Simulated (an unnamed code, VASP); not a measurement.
# PdS in two plane-wave programs

One calculation is typed for both programs; each brings its own data sets. How far apart do they land? The cell is taken from a series of runs on this material, whose earlier steps may have relaxed, scaled, displaced or heated it; both programs get it as it stands.

Main program and level: unnamed code; plane waves, with VASP 6.6.1 beside it; PBE.

## (1) The structure

It takes space group P4_2/m (No. 84, tetragonal). The conventional cell has a = 6.429 Å, b = 6.429 Å, c = 6.608 Å, α = 90.00°, β = 90.00°, γ = 90.00°. Nearest to Pd lie 4 S at 2.29 to 2.33 Å. Nearest to Pd lie 4 S at 2.43 Å. Nearest to Pd lie 4 S at 2.26 Å. Nearest to S lie 4 Pd at 2.26 to 2.43 Å. Farther neighbours and most contacts between anions are not listed.

As a file:

```xyz
16
Lattice="6.4287 0.0000 0.0000 0.0000 6.4287 0.0000 0.0000 0.0000 6.6082" Properties=species:S:1:pos:R:3 pbc="T T T"
Pd    3.0536    1.6072    0.0000
Pd    4.8215    3.0536    3.3041
Pd    3.3751    4.8215    0.0000
Pd    1.6072    3.3751    3.3041
Pd    0.0000    0.0000    1.6521
Pd    0.0000    0.0000    4.9562
Pd    0.0000    3.2144    0.0000
Pd    3.2144    0.0000    3.3041
S     1.2857    2.0572    1.4538
S     4.3715    1.2857    4.7579
S     5.1430    4.3715    1.4538
S     2.0572    5.1430    4.7579
S     5.1430    4.3715    5.1544
S     2.0572    5.1430    1.8503
S     1.2857    2.0572    5.1544
S     4.3715    1.2857    1.8503
```

## (2) VASP: single point, PBE

A single point takes one fixed geometry, so differences don't come from the geometry; what else differs is listed under the comparison.

Lines of VASP's logs that name or quote its potential files are left out.

The input, INCAR:

```
SYSTEM = PdS
PREC = Accurate ; ENCUT = 520
EDIFF = 1E-7 ; ISMEAR = -1
SIGMA = 0.02 ; LREAL = .False.
LASPH = .True. ; NELM = 80
ALGO = Normal ; ISIF = 2
LWAVE = .False. ; LCHARG = .False.
GGA = PE ; NBANDS = 78
```

The input, POSCAR:

```
PdS
1.0
    6.4287000000      0.0000000000      0.0000000000
    0.0000000000      6.4287000000      0.0000000000
    0.0000000000      0.0000000000      6.6082000000
Pd S
8 8
Direct
    0.4750000000      0.2500000000      0.0000000000
    0.7500000000      0.4750000000      0.5000000000
    0.5250000000      0.7500000000      0.0000000000
    0.2500000000      0.5250000000      0.5000000000
    0.0000000000      0.0000000000      0.2500000000
    0.0000000000      0.0000000000      0.7500000000
    0.0000000000      0.5000000000      0.0000000000
    0.5000000000      0.0000000000      0.5000000000
    0.2000000000      0.3200000000      0.2200000000
    0.6800000000      0.2000000000      0.7200000000
    0.8000000000      0.6800000000      0.2200000000
    0.3200000000      0.8000000000      0.7200000000
    0.8000000000      0.6800000000      0.7800000000
    0.3200000000      0.8000000000      0.2800000000
    0.2000000000      0.3200000000      0.7800000000
    0.6800000000      0.2000000000      0.2800000000
```

The input, KPOINTS:

```
Automatic mesh
0
Gamma
  2 2 2
  0 0 0
```

Potentials, in the order of the species: Pd and S (PBE family, release 64).

The run is started by

```sh
$ mpirun -np 1 vasp_std > vasp.out
```

Numbers of over 12 decimals in the logs are rounded to 6 here.

What it wrote:

```text
[banner, memory and clock lines left out]
POSCAR found type information on POSCAR PdS
 POSCAR found :  2 types and      16 ions
 LDA part: xc-table for (Slater+PW92), standard interpolation
 POSCAR, INCAR and KPOINTS ok, starting setup
 FFT: planning ... GRIDC
 FFT: planning ... GRID_SOFT
 FFT: planning ... GRID
 WAVECAR not read
 entering main loop
N       E                     dE             d eps       ncg     rms          rms(c)
DAV:   1     0.868696987117E+03    0.86870E+03   -0.61957E+04   936   0.154E+03
DAV:   2    -0.194603170442E+02   -0.88816E+03   -0.84574E+03  1020   0.332E+02
DAV:   3    -0.818295988162E+02   -0.62369E+02   -0.60373E+02  1104   0.834E+01
DAV:   4    -0.833082425699E+02   -0.14786E+01   -0.14706E+01  1048   0.140E+01
DAV:   5    -0.833435879666E+02   -0.35345E-01   -0.35328E-01  1076   0.212E+00    0.346E+01
DAV:   6    -0.801904718206E+02    0.31531E+01   -0.18864E+01  1006   0.229E+01    0.198E+01
DAV:   7    -0.797681316070E+02    0.42234E+00   -0.40657E+00   984   0.123E+01    0.109E+01
DAV:   8    -0.796677350986E+02    0.10040E+00   -0.41102E-01  1026   0.411E+00    0.166E+00
DAV:   9    -0.796382061309E+02    0.29529E-01   -0.14590E-01  1006   0.306E+00    0.856E-01
DAV:  10    -0.796345425700E+02    0.36636E-02   -0.28156E-02   990   0.113E+00    0.520E-01
DAV:  11    -0.796344084551E+02    0.13411E-03   -0.38836E-03  1018   0.433E-01    0.314E-01
DAV:  12    -0.796343526213E+02    0.55834E-04   -0.95772E-04  1036   0.226E-01    0.963E-02
DAV:  13    -0.796343167445E+02    0.35877E-04   -0.13605E-04  1004   0.594E-02    0.639E-02
DAV:  14    -0.796343226439E+02   -0.58993E-05   -0.18873E-05  1058   0.183E-02    0.329E-02
DAV:  15    -0.796343265747E+02   -0.39308E-05   -0.30473E-06  1010   0.745E-03    0.668E-03
DAV:  16    -0.796343274819E+02   -0.90725E-06   -0.44377E-07   952   0.390E-03    0.269E-03
DAV:  17    -0.796343273834E+02    0.98462E-07   -0.65377E-08   546   0.136E-03
   1 F= -.79634327E+02 E0= -.79632449E+02  d E =-.375677E-02
```

From OUTCAR (step 2):

```text
 ion  position               nearest neighbor table
   1  0.475  0.250  0.000-  10 2.29  16 2.29  15 2.33   9 2.33   3 3.23   3 3.23
   2  0.750  0.475  0.500-  11 2.29  13 2.29  10 2.33  16 2.33   4 3.23   4 3.23
   3  0.525  0.750  0.000-  12 2.29  14 2.29  13 2.33  11 2.33   1 3.23   1 3.23
   4  0.250  0.525  0.500-   9 2.29  15 2.29  14 2.33  12 2.33   2 3.23   2 3.23
   5  0.000  0.000  0.250-   9 2.43  11 2.43  14 2.43  16 2.43   6 3.30   6 3.30
   6  0.000  0.000  0.750-  10 2.43  12 2.43  13 2.43  15 2.43   5 3.30   5 3.30
   7  0.000  0.500  0.000-   9 2.26  11 2.26  13 2.26  15 2.26
   8  0.500  0.000  0.500-  10 2.26  12 2.26  14 2.26  16 2.26
   9  0.200  0.320  0.220-   7 2.26   4 2.29   1 2.33   5 2.43
  10  0.680  0.200  0.720-   8 2.26   1 2.29   2 2.33   6 2.43
  11  0.800  0.680  0.220-   7 2.26   2 2.29   3 2.33   5 2.43
  12  0.320  0.800  0.720-   8 2.26   3 2.29   4 2.33   6 2.43
  13  0.800  0.680  0.780-   7 2.26   2 2.29   3 2.33   6 2.43
  14  0.320  0.800  0.280-   8 2.26   3 2.29   4 2.33   5 2.43
  15  0.200  0.320  0.780-   7 2.26   4 2.29   1 2.33   6 2.43
  16  0.680  0.200  0.280-   8 2.26   1 2.29   2 2.33   5 2.43

----------------------------------------------------------------------------------------

  volume of cell :     273.1049

  direct lattice vectors                    reciprocal lattice vectors
     6.428700000  0.000000000  0.000000000     0.155552445  0.000000000  0.000000000
     0.000000000  6.428700000  0.000000000     0.000000000  0.155552445  0.000000000
     0.000000000  0.000000000  6.608200000     0.000000000  0.000000000  0.151327139

[...]
36       4.3439      2.00000
     37       4.5895      2.00000
     38       4.5895      2.00000
     39       4.6700      2.00000
     40       4.6700      2.00000
     41       4.8669      2.00000
     42       4.8669      2.00000
     43       4.8981      2.00000
     44       4.8981      2.00000
     45       4.9134      2.00000
     46       4.9134      2.00000
     47       5.0987      2.00000
     48       5.0987      2.00000
     49       5.1690      2.00000
     50       5.1690      2.00000
     51       5.6350      2.00000
     52       5.6350      2.00000
     53       5.6363      2.00000
     54       5.6363      2.00000
     55       5.7712      2.00000
     56       5.7712      2.00000
     57       6.0001      2.00000
     58       6.0001      2.00000
     59       6.4758      2.00000
     60       6.4758      2.00000
     61       6.5325      2.00000
     62       6.5325      2.00000
     63       7.0572      1.89529
     64       7.0572      1.89529
     65       8.0709      0.00000
     66       8.0709      0.00000
     67       8.7829      0.00000
     68       8.7829      0.00000
     69       9.1952      0.00000
     70       9.1952      0.00000
     71       9.3723      0.00000
     72       9.3723      0.00000
     73      11.3472      0.00000
     74      11.3472      0.00000
     75      11.9058      0.00000
     76      11.9058      0.00000

 k-point     5 :       0.5000    0.0000    0.5000
  band No.  band energies     occupation
      1      -6.8792      2.00000
      2      -6.8246      2.00000
      3      -6.5952      2.00000
      4      -6.5159      2.00000
      5      -6.0301      2.00000
      6      -5.7715      2.00000
      7      -5.7032      2.00000
      8      -5.6288      2.00000
      9       0.6655      2.00000
     10       0.6954      2.00000
     11       0.8658      2.00000
     12       0.8673      2.00000
     13       0.9482      2.00000
     14       1.2211      2.00000
     15       1.3896      2.00000
     16       1.4455      2.00000
     17       1.5137      2.00000
     18       1.6957      2.00000
     19       2.0774      2.00000
     20       2.1392      2.00000
     21       2.2011      2.00000
     22       2.4010      2.00000
     23       2.5747      2.00000
     24       2.6208      2.00000
     25       2.6505      2.00000
     26       2.6792      2.00000
     27       2.6839      2.00000
     28       3.6240      2.00000
     29       3.8148      2.00000
     30       3.8504      2.00000
     31       4.1035      2.00000
     32       4.1733      2.00000
     33       4.3140      2.00000
     34       4.3294      2.00000
     35       4.3996      2.00000
     36       4.4690      2.00000
     37       4.5384      2.00000
     38       4.5440      2.00000
     39       4.5879      2.00000
     40       4.6445      2.00000
     41       4.6587      2.00000
     42       4.6898      2.00000
     43       4.8507      2.00000
     44       4.9915      2.00000
     45       4.9951      2.00000
     46       5.0386      2.00000
     47       5.1172      2.00000
     48       5.1252      2.00000
     49       5.1502      2.00000
     50       5.3033      2.00000
     51       5.3586      2.00000
     52       5.5331      2.00000
     53       5.7066      2.00000
     54       5.8287      2.00000
[...]
75      12.1739      0.00000
     76      12.7213      0.00000

 k-point     6 :       0.5000    0.5000    0.5000
  band No.  band energies     occupation
      1      -6.7491      2.00000
      2      -6.7491      2.00000
      3      -6.4488      2.00000
      4      -6.4488      2.00000
      5      -5.9990      2.00000
      6      -5.9990      2.00000
      7      -5.8662      2.00000
      8      -5.8662      2.00000
      9       0.6302      2.00000
     10       0.6302      2.00000
     11       1.0441      2.00000
     12       1.0441      2.00000
     13       1.2797      2.00000
     14       1.2797      2.00000
     15       1.4161      2.00000
     16       1.4161      2.00000
     17       1.8178      2.00000
     18       1.8178      2.00000
     19       2.0807      2.00000
     20       2.0807      2.00000
     21       2.2433      2.00000
     22       2.2433      2.00000
     23       2.4119      2.00000
     24       2.4119      2.00000
     25       2.9719      2.00000
     26       2.9719      2.00000
     27       3.1947      2.00000
     28       3.1947      2.00000
     29       3.3812      2.00000
     30       3.3812      2.00000
     31       3.7454      2.00000
     32       3.7454      2.00000
     33       4.3546      2.00000
     34       4.3546      2.00000
     35       4.5962      2.00000
     36       4.5962      2.00000
     37       4.6216      2.00000
     38       4.6216      2.00000
     39       4.6918      2.00000
     40       4.6918      2.00000
     41       4.7140      2.00000
     42       4.7140      2.00000
     43       4.8708      2.00000
     44       4.8708      2.00000
     45       5.0586      2.00000
     46       5.0586      2.00000
     47       5.0629      2.00000
     48       5.0629      2.00000
     49       5.4385      2.00000
     50       5.4385      2.00000
     51       5.8178      2.00000
     52       5.8178      2.00000
     53       5.8410      2.00000
     54       5.8410      2.00000
[...]
76      12.9325      0.00000
 [bands above 76 left out]

------------------------ aborting loop because EDIFF is reached ----------------------------------------

  FORCE on cell =-STRESS in cart. coord.  units (eV):
  Direction    XX          YY          ZZ          XY          YZ          ZX
  --------------------------------------------------------------------------------------
  augment   457.23108   457.23108   448.38333    -0.00196     0.00000    -0.00000
  -------------------------------------------------------------------------------------
  Total        7.7190850      7.7190850     17.0273417     -0.0000001      0.0000000      0.0000000
  in kB       45.2842219     45.2842219     99.8913625     -0.0000004      0.0000000      0.0000000
  external PRESSURE =      63.4866021 kB  Pullay stress =       0.0000000 kB

 VOLUME and BASIS-vectors are now :
 -----------------------------------------------------------------------------
  energy-cutoff  :      520.00
  volume of cell :      273.10
      direct lattice vectors                 reciprocal lattice vectors
     6.428700000  0.000000000  0.000000000     0.155552445  0.000000000  0.000000000
     0.000000000  6.428700000  0.000000000     0.000000000  0.155552445  0.000000000
     0.000000000  0.000000000  6.608200000     0.000000000  0.000000000  0.151327139

 POSITION                                       TOTAL-FORCE (eV/Angst)
 -----------------------------------------------------------------------------------
      3.05363      1.60718      0.00000        -0.432483      0.575447     -0.000000
      4.82153      3.05363      3.30410        -0.575447     -0.432483     -0.000000
      3.37507      4.82153      0.00000         0.432483     -0.575447     -0.000000
      1.60718      3.37507      3.30410         0.575447      0.432483     -0.000000
      0.00000      0.00000      1.65205        -0.000000     -0.000000     -0.000000
      0.00000      0.00000      4.95615        -0.000000     -0.000000     -0.000000
      0.00000      3.21435      0.00000        -0.000000     -0.000000     -0.000000
      3.21435      0.00000      3.30410        -0.000000     -0.000000     -0.000000
      1.28574      2.05718      1.45380        -0.461865     -1.401018      0.689289
      4.37152      1.28574      4.75790         1.401018     -0.461865      0.689289
      5.14296      4.37152      1.45380         0.461865      1.401018      0.689289
      2.05718      5.14296      4.75790        -1.401018      0.461865      0.689289
      5.14296      4.37152      5.15440         0.461865      1.401018     -0.689289
      2.05718      5.14296      1.85030        -1.401018      0.461865     -0.689289
      1.28574      2.05718      5.15440        -0.461865     -1.401018     -0.689289
      4.37152      1.28574      1.85030         1.401018     -0.461865     -0.689289
 -----------------------------------------------------------------------------------
    total drift:                                0.000000      0.000000     -0.000000

  FREE ENERGIE OF THE ION-ELECTRON SYSTEM (eV)
  ---------------------------------------------------
  free  energy   TOTEN  =       -79.6343273834 eV

  energy  without entropy=      -79.6305706151  energy(sigma->0) =      -79.63244900
```

The gap is read on the k-mesh alone, so it is an upper bound where the band edges lie off the mesh.

(Continued in part 2 of 2.)

[Lines on the potential files, build, host, timing and source positions are cut from VASP's logs without a mark.]

[Logs are printed without paths, hosts, clocks, repeated set-up lines and the standing remarks that a program may print on its own settings, such as how far it seeks lower states.]

[Hosts, paths, dates, database ids (printed as entryN), source tags and the programs' standing remarks are cut or masked in the printed files.]

[VASP runs that did not converge can be left out without a line of their own.]
